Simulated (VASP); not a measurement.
# K (Im-3m) in VASP: single point with PBE

Aim: the single point of K with PBE.

Program: VASP 6.6.1. These are calculated values, not measurements. Logs are shortened: lines on timing, memory, paths and dates and some standing lists are left out, and cuts for length are marked.

### Step 1. Starting point

It takes space group Im-3m (No. 229, cubic). Conventional cell: a = 5.277 Å, b = 5.277 Å, c = 5.277 Å, α = 90.00°, β = 90.00°, γ = 90.00°.

### Step 2. Single point, PBE

File INCAR:

```
PREC = Accurate
ENCUT = 520
EDIFF = 1E-6
ISMEAR = -1
SIGMA = 0.05
LREAL = F
LASPH = T
NELM = 60
ALGO = Normal
ISIF = 2
LWAVE = F
LCHARG = F
GGA = PE
NBANDS = 10
```

File KPOINTS:

```
regular mesh
0
Gamma
  8 8 8
```

File POSCAR:

```
K
1.0
   -2.6383680190      2.6383680190      2.6383680190
    2.6383680190     -2.6383680190      2.6383680190
    2.6383680190      2.6383680190     -2.6383680190
K
1
Direct
    0.0000000000      0.0000000000      0.0000000000
```

Potentials or basis: VASP PAW PBE potentials, release 64 (K_sv).

The run is started by

```console
> cat potpaw_PBE.64/K_sv/POTCAR > POTCAR
> mpirun -np 1 vasp_std > vasp.out
```

OUTCAR:

```text
PREC = Accurate
   ENCUT = 520
   EDIFF = 1E-6
   ISMEAR = -1
   LREAL = F
   LASPH = T
   NELM = 60
   ISIF = 2
   GGA = PE

 ion  position               nearest neighbor table
   1  0.000  0.000  0.000-

  LATTYP: Found a body centered cubic cell.
 ALAT       =     5.2767360380

  Lattice vectors:

 A1 = (  -2.6383680190,   2.6383680190,   2.6383680190)
 A2 = (   2.6383680190,  -2.6383680190,   2.6383680190)
 A3 = (   2.6383680190,   2.6383680190,  -2.6383680190)

Analysis of symmetry for initial positions (statically):
=====================================================================
 Subroutine PRICEL returns:
 Original cell was already a primitive cell.

 Routine SETGRP: Setting up the symmetry group for a
 body centered cubic supercell.

 Subroutine GETGRP returns: Found 48 space group operations
 (whereof 48 operations were pure point group operations)
 out of a pool of 48 trial point group operations.

The static configuration has the point symmetry O_h .

Analysis of symmetry for dynamics (positions and initial velocities):
=====================================================================
 Subroutine PRICEL returns:
 Original cell was already a primitive cell.

 Routine SETGRP: Setting up the symmetry group for a
 body centered cubic supercell.

 Subroutine GETGRP returns: Found 48 space group operations
 (whereof 48 operations were pure point group operations)
 out of a pool of 48 trial point group operations.

The dynamic configuration has the point symmetry O_h .

 Subroutine INISYM returns: Found 48 space group operations
 (whereof 48 operations are pure point group operations),
 and found     1 'primitive' translations

----------------------------------------------------------------------------------------

                                     Primitive cell

  volume of cell :      73.4626

  direct lattice vectors                    reciprocal lattice vectors
    -2.638368019  2.638368019  2.638368019     0.000000000  0.189511090  0.189511090
     2.638368019 -2.638368019  2.638368019     0.189511090  0.000000000  0.189511090
     2.638368019  2.638368019 -2.638368019     0.189511090  0.189511090  0.000000000

  length of vectors
     4.569787458  4.569787458  4.569787458     0.268009154  0.268009154  0.268009154

  position of ions in fractional coordinates (direct lattice)
[... 80 lines left out ...]
   NSW    =      0    number of steps for IOM
   IBRION =     -1    ionic relax: 0-MD 1-quasi-New 2-CG
   NFREE  =      0    steps in history (QN), initial steepest desc. (CG)
   ISIF   =      2    stress and relaxation
   ISYM   =      2    0-nonsym 1-usesym 2-fastsym
   POTIM  = 0.5000    time-step for ionic-motion
   TEBEG  =    0.0;   TEEND  =   0.0 temperature during run
   PSTRESS=    0.0 pullay stress
   NELECT =       9.0000    total number of electrons
   NUPDOWN=      -1.0000    fix difference up-down
   EMIN   =  10.00;   EMAX   =-10.00  energy-range for DOS
   EFERMI =   0.00;   METHOD = LEGACY
   ISMEAR =    -1;   SIGMA  =   0.05  broadening in eV -4-tet -1-fermi 0-gaus
   EFERMI_NEDOS =   21; number of points for ismear=-14 and -15
   IALGO  =     38    algorithm
   IMIX   =      4    mixing-type and parameters
     AMIX     =   0.40;   BMIX     =  1.00
     AMIX_MAG =   1.60;   BMIX_MAG =  1.00
  volume/ion in A,a.u.               =      73.46       495.75
  Fermi-wavevector in a.u.,A,eV,Ry     =   0.813081  1.536500  8.994814  0.661100
  Thomas-Fermi vector in A             =   1.922741
   LORBIT       =      0    0 simple, 1 ext, 2 COOP (PROOUT), +10 PAW based schemes
   GGA     = PE    functional components
   LHFCALC =     F    Hartree Fock is set to
   AEXX    =    0.0000 exact exchange contribution
   IVDW    =     0    specifies the selected vdW correction
   LEPSILON=     F    determine dielectric tensor
   LRPA    =     F    only Hartree local field effects (RPA)
 non-spin polarized calculation
  energy-cutoff  :      520.00
  volume of cell :       73.46
 maximum number of plane-waves:      2003
 NGX is ok and might be reduce to    36
   NGX = 17   NGY = 17   NGZ = 17

 number of electron       9.0000001 magnetization

 Free energy of the ion-electron system (eV)
  ---------------------------------------------------
  ext. energy  EPLUGINS =         0.00000000
  ---------------------------------------------------
  free energy    TOTEN  =        -1.04558358 eV

  energy without entropy =       -1.03647729  energy(sigma->0) =       -1.04103043

 E-fermi :  -0.0825     XC(G=0):  -5.6541

 val. band max:       -0.1500267638   @ k =   0.2500   0.2500   0.0000
 cond. band min:      -0.0030605776   @ k =   0.3750   0.1250   0.0000
 fundamental gap:      0.1469661862
 Fermi energy:        -0.0825298076

 k-point     1 :       0.0000    0.0000    0.0000
  band No.  band energies     occupation
      1     -32.2483      2.00000
      2     -15.6978      2.00000
      3     -15.6978      2.00000
      4     -15.6978      2.00000
      5      -2.2753      2.00000
      6       4.1780      0.00000
      7       4.1780      0.00000
      8       4.1780      0.00000
      9       5.0886      0.00000
     10       5.0886      0.00000
[... 287 lines left out ...]
 k-point    24 :      -0.3750    0.3750    0.2500
  band No.  band energies     occupation
      1     -32.2431      2.00000
      2     -15.7484      2.00000
      3     -15.7302      2.00000
      4     -15.7232      2.00000
      5      -0.0028      0.33729
      6       1.9559      0.00000
      7       3.2712      0.00000
      8       3.2936      0.00000
      9       4.4874      0.00000
     10       5.5704      0.00000

 [... further k-points ...]

------------------------ aborting loop because EDIFF is reached ----------------------------------------

  FORCE on cell =-STRESS in cart. coord.  units (eV):
  Direction    XX          YY          ZZ          XY          YZ          ZX
  --------------------------------------------------------------------------------------
  -------------------------------------------------------------------------------------
  Total        0.0077521      0.0077521      0.0077521     -0.0000000     -0.0000000      0.0000000
  in kB        0.1690694      0.1690694      0.1690694     -0.0000000     -0.0000000      0.0000000
  external PRESSURE =       0.1690694 kB  Pullay stress =       0.0000000 kB

 VOLUME and BASIS-vectors are now :
 -----------------------------------------------------------------------------
  energy-cutoff  :      520.00
  volume of cell :       73.46
      direct lattice vectors                 reciprocal lattice vectors
    -2.638368019  2.638368019  2.638368019     0.000000000  0.189511090  0.189511090
     2.638368019 -2.638368019  2.638368019     0.189511090  0.000000000  0.189511090
     2.638368019  2.638368019 -2.638368019     0.189511090  0.189511090  0.000000000

 POSITION                                       TOTAL-FORCE (eV/Angst)
 -----------------------------------------------------------------------------------
      0.00000      0.00000      0.00000        -0.000000      0.000000     -0.000000
 -----------------------------------------------------------------------------------
    total drift:                               -0.000000     -0.000000      0.000000

  FREE ENERGIE OF THE ION-ELECTRON SYSTEM (eV)
  ---------------------------------------------------
  free  energy   TOTEN  =        -1.0455835849 eV

  energy  without entropy=       -1.0364772850  energy(sigma->0) =       -1.04103043
```

stdout:

```text
POSCAR found type information on POSCAR K
 POSCAR found :  1 types and       1 ions
 scaLAPACK will be used
 LDA part: xc-table for (Slater+PW92), standard interpolation
 POSCAR, INCAR and KPOINTS ok, starting setup
 FFT: planning ... GRIDC
 FFT: planning ... GRID_SOFT
 FFT: planning ... GRID
 WAVECAR not read
 entering main loop
```

It took 14 s on 1 thread of AMD EPYC 7R13 (Zen 3), shared host; peak memory 0.17 GiB.

Results:

```yaml
Free_energy: -1.0456 eV
Pressure: 0.0 GPa
Band_gap_on_the_k_mesh: none (metal or under the smearing width)
```

Levels at points of the mesh, in eV from the Fermi level:
| k point | band 1 | band 2 | band 3 | band 4 | band 5 | band 6 | band 7 | band 8 | band 9 |
| --- | --- | --- | --- | --- | --- | --- | --- | --- | --- |
| (0.00, 0.00, 0.00) | -32.17 | -15.62 | -15.62 | -15.62 | -2.19 | 4.26 | 4.26 | 4.26 | 5.17 |
| (0.50, 0.00, 0.00) | -32.16 | -15.68 | -15.64 | -15.62 | 0.41 | 0.65 | 3.13 | 4.83 | 5.70 |
| (0.50, 0.50, 0.50) | -32.16 | -15.66 | -15.66 | -15.66 | 1.64 | 1.64 | 3.45 | 3.45 | 3.45 |
